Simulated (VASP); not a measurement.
# CaTiN2 (Pmmn) in VASP: single point with r2SCAN

Aim: the single point of CaTiN2 with r2SCAN.

All numbers are computed with VASP 6.6.1; they aren't measurements. Logs are shortened: lines on timing, memory, paths and dates and some standing lists are left out, and cuts for length are marked.

## 1. The cell of the first run

It takes space group Pmmn (No. 59, orthorhombic). Conventional cell: a = 3.599 Å, b = 3.921 Å, c = 7.512 Å, α = 90.00°, β = 90.00°, γ = 90.00°. Within 3.1 Å of Ca (site symmetry mm2) lie 7 N at 2.36 to 3.02 Å. Within 2.5 Å of Ti (site symmetry mm2) lie 5 N at 1.88 to 2.01 Å. Within 2.7 Å of N (site symmetry mm2) lie 4 Ti at 1.98 to 2.01 Å and 4 N at 2.69 Å. N (site symmetry mm2) has 1 Ti at 1.88 Å and 1 Ca at 2.36 Å within 2.5 Å.

## 2. Single point, r2SCAN

POSCAR

```
CaTiN2
1.0
    3.9210051900      0.0000000000      0.0000000000
    0.0000000000      3.5988781500      0.0000000000
    0.0000000000      0.0000000000      7.5124128700
Ca Ti N
2 2 4
Direct
    0.2500000000      0.7500000000      0.8490000000
    0.7500000000      0.2500000000      0.1510000000
    0.2500000000      0.7500000000      0.4140000000
    0.7500000000      0.2500000000      0.5860000000
    0.2500000000      0.2500000000      0.5255000000
    0.7500000000      0.7500000000      0.4745000000
    0.2500000000      0.7500000000      0.1632000000
    0.7500000000      0.2500000000      0.8368000000
```

INCAR.step1

```
PREC = Accurate
ENCUT = 520
ISMEAR = -5
SIGMA = 0.132
LREAL = F
LASPH = T
NELM = 100
LMAXMIX = 4
GGA = PE
ALGO = Normal
EDIFF = 1E-4
LWAVE = T
LCHARG = F
```

INCAR.step2

```
PREC = Accurate
ENCUT = 520
EDIFF = 1E-6
ISMEAR = 0
SIGMA = 0.132
LREAL = F
LASPH = T
NELM = 100
ALGO = Normal
ISIF = 2
LWAVE = F
LCHARG = F
LMAXMIX = 4
METAGGA = R2SCAN
LMIXTAU = T
LORBIT = 11
ISTART = 1
```

KPOINTS

```
regular mesh
0
Gamma
  7 7 4
```

Potentials or basis: VASP PAW PBE potentials, release 64 (Ca_sv, Ti_sv, N).

Launch:

```bash
$ cat potpaw_PBE.64/Ca_sv/POTCAR potpaw_PBE.64/Ti_sv/POTCAR potpaw_PBE.64/N/POTCAR > POTCAR
$ cp INCAR.step1 INCAR
$ mpirun -np 1 vasp_std > vasp.out
$ cp INCAR.step2 INCAR
$ mpirun -np 1 vasp_std > vasp.out
```

OUTCAR:

```text
PREC = Accurate
   ENCUT = 520
   EDIFF = 1E-6
   ISMEAR = 0
   LREAL = F
   LASPH = T
   NELM = 100
   ISIF = 2
   METAGGA = R2SCAN
   LORBIT = 11
   ISTART = 1

 ion  position               nearest neighbor table
   1  0.250  0.750  0.849-   7 2.36
   2  0.750  0.250  0.151-   8 2.36
   3  0.250  0.750  0.414-   7 1.88   5 1.98   5 1.98   6 2.01   6 2.01
   4  0.750  0.250  0.586-   8 1.88   6 1.98   6 1.98   5 2.01   5 2.01
   5  0.250  0.250  0.526-   3 1.98   3 1.98   4 2.01   4 2.01
   6  0.750  0.750  0.474-   4 1.98   4 1.98   3 2.01   3 2.01
   7  0.250  0.750  0.163-   3 1.88   1 2.36
   8  0.750  0.250  0.837-   4 1.88   2 2.36

  LATTYP: Found a simple orthorhombic cell.
 ALAT       =     3.5988781500
 B/A-ratio  =     1.0895076261
 C/A-ratio  =     2.0874318487

  Lattice vectors:

 A1 = (   0.0000000000,  -3.5988781500,   0.0000000000)
 A2 = (   3.9210051900,   0.0000000000,   0.0000000000)
 A3 = (   0.0000000000,   0.0000000000,   7.5124128700)

Analysis of symmetry for initial positions (statically):
=====================================================================
 Subroutine PRICEL returns:
 Original cell was already a primitive cell.

 Routine SETGRP: Setting up the symmetry group for a
 simple orthorhombic supercell.

 Subroutine GETGRP returns: Found  8 space group operations
 (whereof  2 operations were pure point group operations)
 out of a pool of  8 trial point group operations.

The static configuration has the point symmetry S_2 .
 The point group associated with its full space group is D_2h.

Analysis of symmetry for dynamics (positions and initial velocities):
=====================================================================
 Subroutine PRICEL returns:
 Original cell was already a primitive cell.

 Routine SETGRP: Setting up the symmetry group for a
 simple orthorhombic supercell.

 Subroutine GETGRP returns: Found  8 space group operations
 (whereof  2 operations were pure point group operations)
 out of a pool of  8 trial point group operations.

The dynamic configuration has the point symmetry S_2 .
 The point group associated with its full space group is D_2h.

 Subroutine INISYM returns: Found  8 space group operations
 (whereof  2 operations are pure point group operations),
 and found     1 'primitive' translations

----------------------------------------------------------------------------------------

                                     Primitive cell

  volume of cell :     106.0093

  direct lattice vectors                    reciprocal lattice vectors
     3.921005190  0.000000000  0.000000000     0.255036643  0.000000000  0.000000000
     0.000000000  3.598878150  0.000000000     0.000000000  0.277864367  0.000000000
     0.000000000  0.000000000  7.512412870     0.000000000  0.000000000  0.133113025

  length of vectors
     3.921005190  3.598878150  7.512412870     0.255036643  0.277864367  0.133113025

  position of ions in fractional coordinates (direct lattice)
     0.250000000  0.750000000  0.849000000
     0.750000000  0.250000000  0.151000000
     0.250000000  0.750000000  0.414000000
     0.750000000  0.250000000  0.586000000
     0.250000000  0.250000000  0.525500000
     0.750000000  0.750000000  0.474500000
     0.250000000  0.750000000  0.163200000
     0.750000000  0.250000000  0.836800000

  ion indices of the primitive-cell ions
   primitive index   ion index
                 1           1
                 2           2
                 3           3
                 4           4
                 5           5
                 6           6
                 7           7
                 8           8

----------------------------------------------------------------------------------------

 KPOINTS: regular mesh

Automatic generation of k-mesh.
 Grid dimensions read from file:
 generate k-points for:    7    7    4

 Generating k-lattice:

  Cartesian coordinates                     Fractional coordinates (reciprocal lattice)
     0.036433806  0.000000000  0.000000000     0.142857143  0.000000000  0.000000000
     0.000000000  0.039694910  0.000000000     0.000000000  0.142857143  0.000000000
     0.000000000  0.000000000  0.033278256     0.000000000  0.000000000  0.250000000

  Length of vectors
     0.036433806  0.039694910  0.033278256

  Shift w.r.t. Gamma in fractional coordinates (k-lattice)
     0.000000000  0.000000000  0.000000000

 Subroutine IBZKPT returns following result:
 ===========================================

 Found     48 irreducible k-points:

 Following reciprocal coordinates:
            Coordinates               Weight
  0.000000  0.000000  0.000000      1.000000
  0.142857  0.000000  0.000000      2.000000
  0.285714  0.000000  0.000000      2.000000
  0.428571  0.000000  0.000000      2.000000
  0.000000  0.142857  0.000000      2.000000
  0.142857  0.142857  0.000000      4.000000
[... 16 lines left out ...]
  0.285714  0.142857  0.250000      8.000000
  0.428571  0.142857  0.250000      8.000000
 [... further k-points ...]
   k-points           NKPTS =     48   k-points in BZ     NKDIM =     48   number of bands    NBANDS=     38
   number of dos      NEDOS =    301   number of ions     NIONS =      8
   total plane-waves  NPLWV =  47040
   dimension x,y,z NGX =    30 NGY =   28 NGZ =   56
   dimension x,y,z NGXF=    60 NGYF=   56 NGZF=  112
   ions per type =               2   2   4
   NGX,Y,Z   is equivalent  to a cutoff of  12.72, 12.93, 12.39 a.u.
   NGXF,Y,Z  is equivalent  to a cutoff of  25.44, 25.87, 24.79 a.u.
 SYSTEM =  unknown system
   PREC   = accura    normal or accurate (medium, high low for compatibility)
   ISTART =      1    job   : 0-new  1-cont  2-samecut
   ICHARG =      0    charge: 1-file 2-atom 10-const
   ISPIN  =      1    spin polarized calculation?
   LNONCOLLINEAR =      F non collinear calculations
   LSORBIT =      F    spin-orbit coupling
   LASPH  =      T    aspherical Exc in radial PAW
   ENCUT  =  520.0 eV  38.22 Ry    6.18 a.u.   7.29  6.69 13.97*2*pi/ulx,y,z
   NELM   =    100;   NELMIN=  2; NELMDL=  0     # of ELM steps
   EDIFF  = 0.1E-05   stopping-criterion for ELM
   LREAL  =      F    real-space projection
   EDIFFG = 0.1E-04   stopping-criterion for IOM
   NSW    =      0    number of steps for IOM
   IBRION =     -1    ionic relax: 0-MD 1-quasi-New 2-CG
   NFREE  =      0    steps in history (QN), initial steepest desc. (CG)
   ISIF   =      2    stress and relaxation
   ISYM   =      2    0-nonsym 1-usesym 2-fastsym
   POTIM  = 0.5000    time-step for ionic-motion
   TEBEG  =    0.0;   TEEND  =   0.0 temperature during run
   PSTRESS=    0.0 pullay stress
   NELECT =      64.0000    total number of electrons
   NUPDOWN=      -1.0000    fix difference up-down
   EMIN   =  10.00;   EMAX   =-10.00  energy-range for DOS
   EFERMI =   0.00;   METHOD = LEGACY
   ISMEAR =     0;   SIGMA  =   0.13  broadening in eV -4-tet -1-fermi 0-gaus
   EFERMI_NEDOS =   21; number of points for ismear=-14 and -15
   IALGO  =     38    algorithm
   IMIX   =      4    mixing-type and parameters
     AMIX     =   0.40;   BMIX     =  1.00
     AMIX_MAG =   1.60;   BMIX_MAG =  1.00
  volume/ion in A,a.u.               =      13.25        89.42
  Fermi-wavevector in a.u.,A,eV,Ry     =   1.383631  2.614683 26.047450  1.914434
  Thomas-Fermi vector in A             =   2.508210
   LORBIT       =     11    0 simple, 1 ext, 2 COOP (PROOUT), +10 PAW based schemes
   METAGGA = R2SCAN    functional components
   LHFCALC =     F    Hartree Fock is set to
   AEXX    =    0.0000 exact exchange contribution
   IVDW    =     0    specifies the selected vdW correction
   LEPSILON=     F    determine dielectric tensor
   LRPA    =     F    only Hartree local field effects (RPA)
 non-spin polarized calculation
 Gauss-broadening in eV      SIGMA  =   0.13
  energy-cutoff  :      520.00
  volume of cell :      106.01
 maximum number of plane-waves:      2878
 NGX is ok and might be reduce to    30
   NGX = 15   NGY = 13   NGZ = 27

 number of electron      63.9999997 magnetization

 Free energy of the ion-electron system (eV)
  ---------------------------------------------------
  ext. energy  EPLUGINS =         0.00000000
  ---------------------------------------------------
  free energy    TOTEN  =       -89.69204070 eV

  energy without entropy =      -89.69203834  energy(sigma->0) =      -89.69203952

 E-fermi :   5.5216     XC(G=0): -11.5137

 val. band max:        5.2025985773   @ k =   0.0000   0.0000   0.0000
 cond. band min:       5.8727274735   @ k =   0.0000   0.0000   0.0000
 fundamental gap:      0.6701288962
 Fermi energy:         5.5215730195

 k-point     1 :       0.0000    0.0000    0.0000
  band No.  band energies     occupation
      1     -53.5082      2.00000
      2     -53.4234      2.00000
      3     -35.9302      2.00000
      4     -35.8890      2.00000
      5     -28.9254      2.00000
      6     -28.8715      2.00000
[... 30 lines left out ...]
     37       8.8362      0.00000
     38       9.0375      0.00000

 k-point     2 :       0.1429    0.0000    0.0000
  band No.  band energies     occupation
      1     -53.5037      2.00000
      2     -53.4274      2.00000
      3     -35.9272      2.00000
      4     -35.8900      2.00000
      5     -28.9348      2.00000
      6     -28.8596      2.00000
[... 30 lines left out ...]
     37       8.7146      0.00000
     38       9.2865      0.00000

 k-point     3 :       0.2857    0.0000    0.0000
  band No.  band energies     occupation
      1     -53.4914      2.00000
      2     -53.4386      2.00000
      3     -35.9192      2.00000
      4     -35.8935      2.00000
      5     -28.9490      2.00000
      6     -28.8545      2.00000
[... 30 lines left out ...]
     37       9.1022      0.00000
     38       9.4193      0.00000

 k-point     4 :       0.4286    0.0000    0.0000
  band No.  band energies     occupation
      1     -53.4740      2.00000
      2     -53.4551      2.00000
      3     -35.9091      2.00000
      4     -35.8999      2.00000
      5     -28.9445      2.00000
      6     -28.9106      2.00000
[... 30 lines left out ...]
     37       8.8059      0.00000
     38       9.3056      0.00000
[... 703 lines left out ...]
      4     -35.8890      2.00000
      5     -28.9364      2.00000
      6     -28.8621      2.00000
[... 30 lines left out ...]
     37       9.2052      0.00000
     38       9.3193      0.00000

 k-point    23 :       0.2857    0.1429    0.2500
  band No.  band energies     occupation
      1     -53.4880      2.00000
      2     -53.4403      2.00000
      3     -35.9153      2.00000
      4     -35.8919      2.00000
      5     -28.9637      2.00000
      6     -28.8824      2.00000
[... 30 lines left out ...]
     37       9.1809      0.00000
     38       9.7308      0.00000

 k-point    24 :       0.4286    0.1429    0.2500
  band No.  band energies     occupation
      1     -53.4722      2.00000
      2     -53.4552      2.00000
      3     -35.9060      2.00000
      4     -35.8976      2.00000
      5     -28.9674      2.00000
      6     -28.9380      2.00000
[... 30 lines left out ...]
     37       9.1844      0.00000
     38       9.6134      0.00000

 [... further k-points ...]

------------------------ aborting loop because EDIFF is reached ----------------------------------------

  FORCE on cell =-STRESS in cart. coord.  units (eV):
  Direction    XX          YY          ZZ          XY          YZ          ZX
  --------------------------------------------------------------------------------------
  -------------------------------------------------------------------------------------
  Total        1.0785627      2.9610730     -1.1429119      0.0000000      0.0000000      0.0000000
  in kB       16.3009151     44.7523345    -17.2734599      0.0000000      0.0000000      0.0000000
  external PRESSURE =      14.5932632 kB  Pullay stress =       0.0000000 kB

 VOLUME and BASIS-vectors are now :
 -----------------------------------------------------------------------------
  energy-cutoff  :      520.00
  volume of cell :      106.01
      direct lattice vectors                 reciprocal lattice vectors
     3.921005190  0.000000000  0.000000000     0.255036643  0.000000000  0.000000000
     0.000000000  3.598878150  0.000000000     0.000000000  0.277864367  0.000000000
     0.000000000  0.000000000  7.512412870     0.000000000  0.000000000  0.133113025

 POSITION                                       TOTAL-FORCE (eV/Angst)
 -----------------------------------------------------------------------------------
      0.98025      2.69916      6.37804        -0.000000     -0.000000      0.126066
      2.94075      0.89972      1.13437        -0.000000      0.000000     -0.126066
      0.98025      2.69916      3.11014         0.000000      0.000000     -1.904207
      2.94075      0.89972      4.40227         0.000000     -0.000000      1.904207
      0.98025      0.89972      3.94777         0.000000     -0.000000      0.230722
      2.94075      2.69916      3.56464         0.000000     -0.000000     -0.230722
      0.98025      2.69916      1.22603         0.000000     -0.000000      0.997813
      2.94075      0.89972      6.28639         0.000000     -0.000000     -0.997813
 -----------------------------------------------------------------------------------
    total drift:                                0.000000     -0.000000      0.000000

  FREE ENERGIE OF THE ION-ELECTRON SYSTEM (eV)
  ---------------------------------------------------
  free  energy   TOTEN  =       -89.6920406959 eV

  energy  without entropy=      -89.6920383438  energy(sigma->0) =      -89.69203952

 total charge

# of ion       s       p       d       tot
------------------------------------------
    1        2.032   5.861   0.255   8.148
    2        2.032   5.861   0.255   8.148
    3        2.243   6.292   1.985  10.520
    4        2.243   6.292   1.985  10.520
    5        1.272   2.550   0.000   3.823
    6        1.272   2.550   0.000   3.823
    7        1.261   2.419   0.000   3.680
    8        1.261   2.419   0.000   3.680
--------------------------------------------------
tot         13.617  34.244   4.480  52.342
```

It took 13 min on 1 thread of Intel Xeon Platinum 8259CL at 2.50GHz (Skylake/Cascade Lake), shared host; peak memory 0.33 GiB.

What came out:

| Property | Result |
| --- | --- |
| Free energy | -89.6920 eV |
| Pressure | 1.5 GPa |
| Largest force | 1.904 eV/Å |
| Band gap on the k mesh | 0.67 eV |
| Valence electrons inside the program's atomic spheres | Ca 8.15; Ti 10.52; N 3.82, 3.68 (each value once) |

Forces in eV/Å, atoms in the order of the input:
```
Ca   0.000  0.000  0.126
Ca   0.000  0.000 -0.126
Ti   0.000  0.000 -1.904
Ti   0.000  0.000  1.904
N    0.000  0.000  0.231
N    0.000  0.000 -0.231
N    0.000  0.000  0.998
N    0.000  0.000 -0.998
```

Stress tensor (GPa, compression positive):
```
 1.63  0.00  0.00
 0.00  4.48  0.00
 0.00  0.00 -1.73
```

Levels at points of the mesh, in eV from the valence-band top:
| k point | band 28 | band 29 | band 30 | band 31 | band 32 | band 33 | band 34 | band 35 | band 36 | band 37 |
| --- | --- | --- | --- | --- | --- | --- | --- | --- | --- | --- |
| (0.00, 0.00, 0.00) | -1.31 | -1.13 | -0.60 | -0.40 | 0.00 | 0.67 | 2.93 | 3.35 | 3.56 | 3.63 |
| (0.00, 0.00, 0.50) | -1.38 | -0.98 | -0.50 | -0.46 | -0.24 | 0.67 | 2.81 | 3.24 | 3.33 | 4.10 |

Caveat: the PAW data sets were made with another functional, which shifts forces and pressure a little; an odd mesh through Γ misses points on the zone boundary, where band edges can lie. r2SCAN opens gaps a little over a GGA but as a rule still falls short of measured ones.
